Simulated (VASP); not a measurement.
# Shielding tensors and field gradients of KF (Carobbiite), part 3 of 3

Aim: NMR shielding tensors and field gradients of KF (Carobbiite). The cell is of the rock-salt type, one of the forms listed for this formula. The start is a cell from a database of measured crystal structures.

VASP 6.6.1, plane waves and PAW; the level of theory is named at each step.

So far. Step 2 (Ground state): The cell has a gap of 6.17 eV on this mesh.

## (4) Another functional

This step: chemical shifts by linear response (GIPAW), PBEsol; plane waves and PAW (K_sv, F) (VASP 6.6.1).

The functional is changed, to see how much the shieldings depend on it.

Contents of INCAR:

```
SYSTEM = KF
PREC = Accurate
ENCUT = 560
EDIFF = 1E-09
NELM = 100
ISMEAR = 0
SIGMA = 0.01
LREAL = .FALSE.
ALGO = Normal
GGA = PS
NBANDS = 14
LWAVE = .FALSE.
LCHARG = .FALSE.
KPAR = 4
LCHIMAG = .TRUE.
LEFG = .TRUE.
DQ = 0.001
ICHIBARE = 1
LNMR_SYM_RED = .TRUE.
```

Contents of POSCAR:

```
KF
1.0
    0.0000000000      2.6718500000      2.6718500000
    2.6718500000      0.0000000000      2.6718500000
    2.6718500000      2.6718500000      0.0000000000
K F
1 1
Direct
    0.0000000000      0.0000000000      0.0000000000
    0.5000000000      0.5000000000      0.5000000000
```

Contents of KPOINTS:

```
Automatic mesh
0
Gamma
6 6 6
0 0 0
```

PAW data sets: K_sv and F (PBE family, release 64).

Run with:

```
$ mpirun -np 4 vasp_std
```

Output:

```text
[banner, memory and clock lines left out]
running    4 mpi-ranks, on    1 nodes
 distrk:  each k-point on    1 cores,    4 groups
 distr:  one band on    1 cores,    1 groups

 POSCAR found type information on POSCAR K F
 POSCAR found :  2 types and       2 ions
|                                                                             |
|               ----> ADVICE to this user running VASP <----                  |
|                                                                             |
|     You enforced a specific xc type in the INCAR file but a different       |
|     [... a line on the potential file left out ...]
|     I HOPE YOU KNOW WHAT YOU ARE DOING!                                     |
|                                                                             |

 LDA part: xc-table for (Slater+PW92), standard interpolation
 POSCAR, INCAR and KPOINTS ok, starting setup
 FFT: planning ... GRIDC
 FFT: planning ... GRID_SOFT
 FFT: planning ... GRID
 WAVECAR not read
 entering main loop
       N       E                     dE             d eps       ncg     rms          rms(c)
DAV:   1     0.116612435121E+03    0.11661E+03   -0.86016E+03   448   0.118E+03
DAV:   2    -0.443928120136E+01   -0.12105E+03   -0.11032E+03   622   0.302E+02
DAV:   3    -0.947597520658E+01   -0.50367E+01   -0.50150E+01   550   0.555E+01
DAV:   4    -0.964448889166E+01   -0.16851E+00   -0.16846E+00   628   0.863E+00
DAV:   5    -0.964586331736E+01   -0.13744E-02   -0.13744E-02   550   0.973E-01    0.588E+00
DAV:   6    -0.855896192852E+01    0.10869E+01   -0.31977E+00   490   0.150E+01    0.399E+00
DAV:   7    -0.852517723900E+01    0.33785E-01   -0.87667E-02   548   0.247E+00    0.233E+00
DAV:   8    -0.851821297056E+01    0.69643E-02   -0.55238E-02   502   0.243E+00    0.230E-01
DAV:   9    -0.851964279042E+01   -0.14298E-02   -0.62409E-03   560   0.660E-01    0.124E-01
DAV:  10    -0.851993491812E+01   -0.29213E-03   -0.60445E-04   530   0.213E-01    0.743E-02
DAV:  11    -0.852017823914E+01   -0.24332E-03   -0.26502E-04   466   0.117E-01    0.192E-02
DAV:  12    -0.852016895963E+01    0.92795E-05   -0.24092E-05   562   0.428E-02    0.447E-03
DAV:  13    -0.852017047764E+01   -0.15180E-05   -0.41907E-06   474   0.176E-02    0.558E-03
DAV:  14    -0.852017004384E+01    0.43380E-06   -0.13518E-06   580   0.108E-02    0.114E-03
DAV:  15    -0.852017002376E+01    0.20078E-07   -0.48245E-08   472   0.196E-03    0.416E-04
DAV:  16    -0.852017002383E+01   -0.69576E-10   -0.39409E-09   534   0.514E-04
ion   1
     0.0000000     0.0000000    -0.0000000     0.0000000    -0.0000000     0.0000000
     0.0000394     0.0000000    -0.0000000     0.0000000    -0.0000000     0.0000000
     0.0000543     0.0000000    -0.0000000     0.0000000    -0.0000000     0.0000000
     0.0000748     0.0000000    -0.0000000     0.0000000    -0.0000000     0.0000000
     0.0001030     0.0000000    -0.0000000     0.0000000    -0.0000000     0.0000000

     0.0000000     0.0000000    -0.0000000     0.0000000    -0.0000000     0.0000000
     0.0000394     0.0000000    -0.0000000     0.0000000    -0.0000000     0.0000000
     0.0000543     0.0000000    -0.0000000     0.0000000    -0.0000000     0.0000000
     0.0000748     0.0000000    -0.0000000     0.0000000    -0.0000000     0.0000000
     0.0001030     0.0000000    -0.0000000     0.0000000    -0.0000000     0.0000000

ion   2
     0.0000000    -0.0000000     0.0000000     0.0000000     0.0000000    -0.0000000
     0.0000310    -0.0000000     0.0000000     0.0000000     0.0000000    -0.0000000
     0.0000427    -0.0000000     0.0000000     0.0000000     0.0000000    -0.0000000
     0.0000588    -0.0000000     0.0000000     0.0000000     0.0000000    -0.0000000
     0.0000810    -0.0000000     0.0000000     0.0000000     0.0000000    -0.0000000

     0.0000000    -0.0000000     0.0000000     0.0000000     0.0000000    -0.0000000
     0.0000310    -0.0000000     0.0000000     0.0000000     0.0000000    -0.0000000
     0.0000427    -0.0000000     0.0000000     0.0000000     0.0000000    -0.0000000
     0.0000588    -0.0000000     0.0000000     0.0000000     0.0000000    -0.0000000
     0.0000810    -0.0000000     0.0000000     0.0000000     0.0000000    -0.0000000

   1 F= -.85201700E+01 E0= -.85201700E+01  d E =-.384615E-50
DAV:   1    -0.193992631174E+03   -0.19399E+03    0.00000E+00     0   0.000E+00
DAV:   2    -0.193992631174E+03    0.00000E+00    0.00000E+00     0   0.000E+00
BDIR= 1  IDIR= 2  IQ= -1
DAV:   1    -0.387980221675E+03   -0.38798E+03   -0.89369E-03   502   0.883E-01
DAV:   2    -0.387980289731E+03   -0.68056E-04   -0.68056E-04   496   0.202E-01
DAV:   3    -0.387980289886E+03   -0.15502E-06   -0.15502E-06   606   0.102E-02
DAV:   4    -0.387980289888E+03   -0.23666E-08   -0.24682E-08   520   0.109E-03
DAV:   5    -0.387980289888E+03   -0.22493E-09   -0.75738E-10   466   0.130E-04
       N       E                     dE             d eps       ncg     rms
RMM:   1    -0.481849868207E+02   -0.48185E+02   -0.53933E+01   824   0.546E+01
RMM:   2    -0.491465879160E+02   -0.96160E+00   -0.48110E+00   932   0.669E+00
RMM:   3    -0.492227827801E+02   -0.76195E-01   -0.20706E-01   948   0.119E+00
RMM:   4    -0.492276036758E+02   -0.48209E-02   -0.18319E-02   958   0.260E-01
RMM:   5    -0.492279273328E+02   -0.32366E-03   -0.10450E-03   979   0.628E-02
RMM:   6    -0.492279591700E+02   -0.31837E-04   -0.13370E-04   931   0.173E-02
RMM:   7    -0.492279609261E+02   -0.17561E-05   -0.58162E-06   851   0.380E-03
RMM:   8    -0.492279610288E+02   -0.10272E-06   -0.30872E-07   705   0.856E-04
RMM:   9    -0.492279610350E+02   -0.61593E-08   -0.22880E-08   667   0.221E-04
RMM:  10    -0.492279610353E+02   -0.36206E-09   -0.10020E-09   606   0.743E-05
BDIR= 1  IDIR= 2  IQ=  0
DAV:   1    -0.387985338785E+03   -0.38799E+03   -0.12650E-10   380   0.986E-05
DAV:   2    -0.387985338785E+03    0.26603E-10   -0.26831E-11   260   0.300E-05
       N       E                     dE             d eps       ncg     rms
RMM:   1    -0.481950841165E+02   -0.48195E+02   -0.53964E+01   824   0.546E+01
RMM:   2    -0.491591087440E+02   -0.96402E+00   -0.48227E+00   926   0.670E+00
RMM:   3    -0.492355205805E+02   -0.76412E-01   -0.20706E-01   920   0.119E+00
RMM:   4    -0.492403389733E+02   -0.48184E-02   -0.18331E-02   919   0.259E-01
RMM:   5    -0.492406625020E+02   -0.32353E-03   -0.10386E-03   919   0.626E-02
RMM:   6    -0.492406940375E+02   -0.31536E-04   -0.13327E-04   874   0.172E-02
RMM:   7    -0.492406957847E+02   -0.17472E-05   -0.57107E-06   800   0.374E-03
RMM:   8    -0.492406958852E+02   -0.10053E-06   -0.30819E-07   654   0.846E-04
[...]
RLQ:   9    -0.112501902171E+01   -0.18208E-09   -0.41716E-10   498   0.614E-05
BDIR= 3  IDIR= 1  IQ= -1
DAV:   1    -0.387988854135E+03   -0.38799E+03   -0.87241E-03   508   0.883E-01
DAV:   2    -0.387988925986E+03   -0.71850E-04   -0.71850E-04   508   0.203E-01
DAV:   3    -0.387988926252E+03   -0.26622E-06   -0.26619E-06   618   0.107E-02
DAV:   4    -0.387988926254E+03   -0.23159E-08   -0.23616E-08   550   0.966E-04
DAV:   5    -0.387988926254E+03   -0.11141E-09   -0.57294E-10   446   0.103E-04
       N       E                     dE             d eps       ncg     rms
RMM:   1    -0.480680966331E+02   -0.48068E+02   -0.51938E+01   813   0.545E+01
RMM:   2    -0.490124041089E+02   -0.94431E+00   -0.49526E+00   947   0.679E+00
RMM:   3    -0.490843859171E+02   -0.71982E-01   -0.22046E-01   949   0.127E+00
RMM:   4    -0.490887434326E+02   -0.43575E-02   -0.18905E-02   974   0.268E-01
RMM:   5    -0.490891777194E+02   -0.43429E-03   -0.15820E-03  1002   0.794E-02
RMM:   6    -0.490892096348E+02   -0.31915E-04   -0.11035E-04   962   0.188E-02
RMM:   7    -0.490892126043E+02   -0.29695E-05   -0.11541E-05   881   0.547E-03
RMM:   8    -0.490892127976E+02   -0.19335E-06   -0.50826E-07   721   0.126E-03
RMM:   9    -0.490892128181E+02   -0.20538E-07   -0.10029E-07   699   0.388E-04
RMM:  10    -0.490892128190E+02   -0.87454E-09   -0.21189E-09   645   0.103E-04
BDIR= 3  IDIR= 1  IQ=  0
DAV:   1    -0.387985338785E+03   -0.38799E+03   -0.12666E-10   380   0.986E-05
DAV:   2    -0.387985338785E+03    0.10755E-09   -0.27512E-11   260   0.300E-05
       N       E                     dE             d eps       ncg     rms
RMM:   1    -0.480711652852E+02   -0.48071E+02   -0.51950E+01   813   0.545E+01
RMM:   2    -0.490168459703E+02   -0.94568E+00   -0.49594E+00   947   0.680E+00
RMM:   3    -0.490890154813E+02   -0.72170E-01   -0.22107E-01   929   0.128E+00
RMM:   4    -0.490933859238E+02   -0.43704E-02   -0.18945E-02   947   0.268E-01
RMM:   5    -0.490938219040E+02   -0.43598E-03   -0.15827E-03   962   0.793E-02
RMM:   6    -0.490938536331E+02   -0.31729E-04   -0.11012E-04   914   0.187E-02
RMM:   7    -0.490938566033E+02   -0.29702E-05   -0.11483E-05   845   0.542E-03
RMM:   8    -0.490938567952E+02   -0.19194E-06   -0.50447E-07   677   0.123E-03
RMM:   9    -0.490938568155E+02   -0.20307E-07   -0.98952E-08   642   0.382E-04
RMM:  10    -0.490938568164E+02   -0.85695E-09   -0.20853E-09   585   0.102E-04
BDIR= 3  IDIR= 1  IQ=  1
DAV:   1    -0.387981759912E+03   -0.38798E+03   -0.87231E-03   508   0.883E-01
DAV:   2    -0.387981831737E+03   -0.71824E-04   -0.71824E-04   508   0.203E-01
DAV:   3    -0.387981832001E+03   -0.26445E-06   -0.26447E-06   624   0.106E-02
DAV:   4    -0.387981832004E+03   -0.24068E-08   -0.23579E-08   538   0.969E-04
DAV:   5    -0.387981832004E+03   -0.35527E-10   -0.65083E-10   446   0.106E-04
       N       E                     dE             d eps       ncg     rms
RMM:   1    -0.480738720099E+02   -0.48074E+02   -0.51964E+01   812   0.545E+01
RMM:   2    -0.490208994012E+02   -0.94703E+00   -0.49660E+00   947   0.680E+00
RMM:   3    -0.490932518083E+02   -0.72352E-01   -0.22167E-01   949   0.128E+00
RMM:   4    -0.490976346570E+02   -0.43828E-02   -0.18983E-02   974   0.268E-01
RMM:   5    -0.490980724786E+02   -0.43782E-03   -0.15975E-03  1003   0.796E-02
RMM:   6    -0.490981046625E+02   -0.32184E-04   -0.11119E-04   962   0.187E-02
RMM:   7    -0.490981076577E+02   -0.29952E-05   -0.11692E-05   889   0.548E-03
RMM:   8    -0.490981078531E+02   -0.19539E-06   -0.51031E-07   719   0.124E-03
RMM:   9    -0.490981078737E+02   -0.20665E-07   -0.10131E-07   700   0.389E-04
RMM:  10    -0.490981078746E+02   -0.88524E-09   -0.21288E-09   642   0.102E-04
BDIR= 3  IDIR= 2  IQ= -1
DAV:   1    -0.387980221675E+03   -0.38798E+03   -0.89369E-03   502   0.883E-01
DAV:   2    -0.387980289731E+03   -0.68056E-04   -0.68056E-04   496   0.202E-01
DAV:   3    -0.387980289886E+03   -0.15500E-06   -0.15502E-06   606   0.102E-02
DAV:   4    -0.387980289888E+03   -0.24504E-08   -0.24682E-08   520   0.109E-03
DAV:   5    -0.387980289888E+03   -0.57241E-10   -0.75658E-10   466   0.130E-04
       N       E                     dE             d eps       ncg     rms
RMM:   1    -0.494959784564E+02   -0.49496E+02   -0.56293E+01   795   0.548E+01
RMM:   2    -0.506746379971E+02   -0.11787E+01   -0.59315E+00   934   0.731E+00
RMM:   3    -0.507609690903E+02   -0.86331E-01   -0.24301E-01   934   0.136E+00
RMM:   4    -0.507663473621E+02   -0.53783E-02   -0.23532E-02   962   0.303E-01
RMM:   5    -0.507667895625E+02   -0.44220E-03   -0.15104E-03   989   0.827E-02
RMM:   6    -0.507668218606E+02   -0.32298E-04   -0.12815E-04   933   0.204E-02
RMM:   7    -0.507668245779E+02   -0.27174E-05   -0.98940E-06   866   0.558E-03
RMM:   8    -0.507668247629E+02   -0.18492E-06   -0.58969E-07   705   0.134E-03
RMM:   9    -0.507668247819E+02   -0.19080E-07   -0.89834E-08   676   0.399E-04
RMM:  10    -0.507668247828E+02   -0.83871E-09   -0.25166E-09   624   0.112E-04
BDIR= 3  IDIR= 2  IQ=  0
DAV:   1    -0.387985338785E+03   -0.38799E+03   -0.12652E-10   380   0.986E-05
DAV:   2    -0.387985338785E+03    0.21544E-10   -0.27863E-11   260   0.300E-05
       N       E                     dE             d eps       ncg     rms
RMM:   1    -0.494884602328E+02   -0.49488E+02   -0.56263E+01   796   0.548E+01
RMM:   2    -0.506596474236E+02   -0.11712E+01   -0.58713E+00   933   0.731E+00
RMM:   3    -0.507497464627E+02   -0.90099E-01   -0.25453E-01   913   0.138E+00
RMM:   4    -0.507554299265E+02   -0.56835E-02   -0.25202E-02   935   0.306E-01
RMM:   5    -0.507559165189E+02   -0.48659E-03   -0.16534E-03   944   0.850E-02
RMM:   6    -0.507559526263E+02   -0.36107E-04   -0.13983E-04   885   0.209E-02
RMM:   7    -0.507559556992E+02   -0.30728E-05   -0.11111E-05   818   0.577E-03
RMM:   8    -0.507559559104E+02   -0.21128E-06   -0.62216E-07   656   0.138E-03
RMM:   9    -0.507559559319E+02   -0.21429E-07   -0.10413E-07   622   0.413E-04
RMM:  10    -0.507559559328E+02   -0.90574E-09   -0.24990E-09   577   0.113E-04
BDIR= 3  IDIR= 2  IQ=  1
DAV:   1    -0.387990274793E+03   -0.38799E+03   -0.89385E-03   502   0.883E-01
DAV:   2    -0.387990342848E+03   -0.68055E-04   -0.68055E-04   496   0.202E-01
DAV:   3    -0.387990343005E+03   -0.15656E-06   -0.15659E-06   600   0.103E-02
DAV:   4    -0.387990343007E+03   -0.25834E-08   -0.24932E-08   532   0.109E-03
DAV:   5    -0.387990343007E+03   -0.74124E-10   -0.69596E-10   466   0.128E-04
       N       E                     dE             d eps       ncg     rms
RMM:   1    -0.494805885376E+02   -0.49481E+02   -0.56234E+01   796   0.548E+01
RMM:   2    -0.506487663316E+02   -0.11682E+01   -0.58559E+00   933   0.730E+00
RMM:   3    -0.507384884544E+02   -0.89722E-01   -0.25389E-01   936   0.138E+00
RMM:   4    -0.507441569636E+02   -0.56685E-02   -0.25152E-02   962   0.306E-01
RMM:   5    -0.507446410099E+02   -0.48405E-03   -0.16477E-03   989   0.850E-02
RMM:   6    -0.507446769642E+02   -0.35954E-04   -0.13924E-04   929   0.209E-02
RMM:   7    -0.507446800231E+02   -0.30589E-05   -0.11086E-05   859   0.579E-03
RMM:   8    -0.507446802332E+02   -0.21005E-06   -0.62085E-07   702   0.138E-03
RMM:   9    -0.507446802545E+02   -0.21363E-07   -0.10390E-07   673   0.415E-04
RMM:  10    -0.507446802555E+02   -0.90886E-09   -0.25151E-09   628   0.114E-04
       N       E                     dE             d eps       ncg     rms
RLQ:   1    -0.101664695376E+01   -0.10166E+01   -0.46298E+00   683   0.198E+01
RLQ:   2    -0.105185089968E+01   -0.35204E-01   -0.10410E-01   774   0.958E-01
RLQ:   3    -0.105358664040E+01   -0.17357E-02   -0.52149E-03   790   0.169E-01
RLQ:   4    -0.105370209431E+01   -0.11545E-03   -0.50776E-04   758   0.388E-02
RLQ:   5    -0.105371276005E+01   -0.10666E-04   -0.30582E-05   700   0.966E-03
RLQ:   6    -0.105371340184E+01   -0.64179E-06   -0.20003E-06   587   0.221E-03
RLQ:   7    -0.105371345709E+01   -0.55257E-07   -0.23142E-07   528   0.612E-04
RLQ:   8    -0.105371345964E+01   -0.25493E-08   -0.39102E-09   445   0.136E-04
RLQ:   9    -0.105371345977E+01   -0.12749E-09   -0.34637E-10   399   0.560E-05
```

Elapsed: 38 s, on 4 MPI ranks of Intel Xeon 6975P-C (Granite Rapids), shared host; peak memory 0.77 GiB; 2.4 min of CPU time.

OUTCAR, selected parts (step 4):

```text
The static configuration has the point symmetry O_h .

 Found     16 irreducible k-points:

   NELECT =      16.0000    total number of electrons

  Total       -0.1385950     -0.1385950     -0.1385950      0.0000000      0.0000000      0.0000000
  in kB       -5.8209254     -5.8209254     -5.8209254      0.0000000      0.0000000      0.0000000
  external PRESSURE =      -5.8209254 kB  Pullay stress =       0.0000000 kB

  ORBITAL MAGNETIC SUSCEPTIBILITY, excluding core contribution
 -------------------------------------------------------------
  Approximate magnetic susceptibility, pGv (10^-6 cm^3/mole)
     1        -18.812347          0.000000          0.000000
     2         -0.000000        -18.812347          0.000000
     3         -0.000000         -0.000000        -18.812347
 -------------------------------------------------------------
  Approximate magnetic susceptibility, vGv (10^-6 cm^3/mole)
     1        -16.678320         -0.000000         -0.000000
     2          0.000000        -16.678320          0.000000
     3         -0.000000         -0.000000        -16.678320

  BDIR labels direction of applied magnetic field (i.e. B0)
  For BDIR==1, B0 along x-axis, etc.
  Induced field listed along cartesian directions for each BDIR
 ------------------------------------------------------------------------------------------
                 EXCLUDING G=0 CONTRIBUTION              INCLUDING G=0 CONTRIBUTION
 ------------------------------------------------------------------------------------------
  ion  BDIR            X           Y           Z                X           Y           Z
          (   iso_shield        span        skew ) (   iso_shield        span        skew )
 ------------------------------------------------------------------------------------------
    1     1    1166.6439     -0.0000      0.0000        1173.8992     -0.0000      0.0000
          2       0.0000   1166.6439      0.0000           0.0000   1173.8992      0.0000
          3       0.0000      0.0000   1166.6439           0.0000      0.0000   1173.8992
          (    1166.6439      0.0000      0.0000 ) (    1173.8992      0.0000      0.0000 )

    2     1     249.8001      0.0000     -0.0000         257.0553     -0.0000     -0.0000
          2       0.0000    249.8001      0.0000           0.0000    257.0553      0.0000
          3       0.0000     -0.0000    249.8001           0.0000     -0.0000    257.0553
          (     249.8001      0.0000      0.0000 ) (     257.0553      0.0000      0.0000 )
 ------------------------------------------------------------------------------------------

[... 11 parts as in an earlier step ...]

[... 1 further part left out ...]
```

The PAW data sets were made with PBE, which is usual practice but a small mismatch for other functionals.

Numbers from this step:

| Item | Value |
| --- | --- |
| free energy (TOTEN) | -8.520 eV |
| Fermi energy | -2.805 eV |
| pressure | -0.5821 GPa |
| gap on the k-mesh | 6.030 eV |
| least direct gap on the k-mesh | 6.030 eV |

Valence and core; the G = 0 term is that of a spherical sample. NMR shielding, by row:

| atom | isotropic shielding (ppm) | span (ppm) | skew | isotropic shielding without the G = 0 term (ppm) |
| --- | --- | --- | --- | --- |
| K1 | 1174 | 0 | - | 1167 |
| F2 | 257.1 | 0 | - | 249.8 |

Electric field gradients, by row:

| atom | Vxx (V/Å²) | Vyy (V/Å²) | Vzz (V/Å²) | asymmetry |
| --- | --- | --- | --- | --- |
| K1 | 0 | 0 | -0.001 | - |
| F2 | 0.005 | 0.005 | -0.009 | - |

Against the first run the largest change is -7.3 ppm, on F2.

## (5) Summary

This step: chemical shifts by linear response (GIPAW), PBE, PBEsol; plane waves and PAW (VASP 6.6.1).

Derived from the runs above.

Isotropic shieldings. Cost is wall time times ranks on a shared host. Shieldings by setting:

| run | ENCUT (eV) | k mesh | K1 a (ppm) | F2 b (ppm) | cost (core minutes) |
| --- | --- | --- | --- | --- | --- |
| first run | 560 | 6x6x6 | 1180 | 264.4 | 2.53 |
| another functional | 560 | 6x6x6 | 1174 | 257.1 | 2.53 |

## (6) What came out

```
K, isotropic shielding : 1180.1 ppm
F, isotropic shielding : 264.4 ppm
```

At PBE the isotropic shieldings are K 1180.1 ppm; F 264.4 ppm. In the first run all tensors are isotropic to 0.5 ppm, as the cubic site symmetry asks. In the undistorted cell the field gradients vanish by symmetry; what its table shows is numerical noise. Against the first shielding run, the one with another functional moves the shieldings by at most 7.3 ppm. Shifts were not obtained, since a shift is the shielding of a reference compound, computed alike, less these values. The G = 0 term is the part set by the sample's shape, taken here for a sphere. No finer mesh was run. The cell is of the rock-salt type, one of the forms listed for this formula.

[Lines on the potential files, build, host, timing and source positions are cut from VASP's logs without a mark.]

[Logs are printed without paths, hosts, clocks, repeated set-up lines and the standing remarks that a program may print on its own settings, such as how far it seeks lower states.]

[Hosts, paths, dates, database ids (printed as entryN), source tags and the programs' standing remarks are cut or masked in the printed files.]
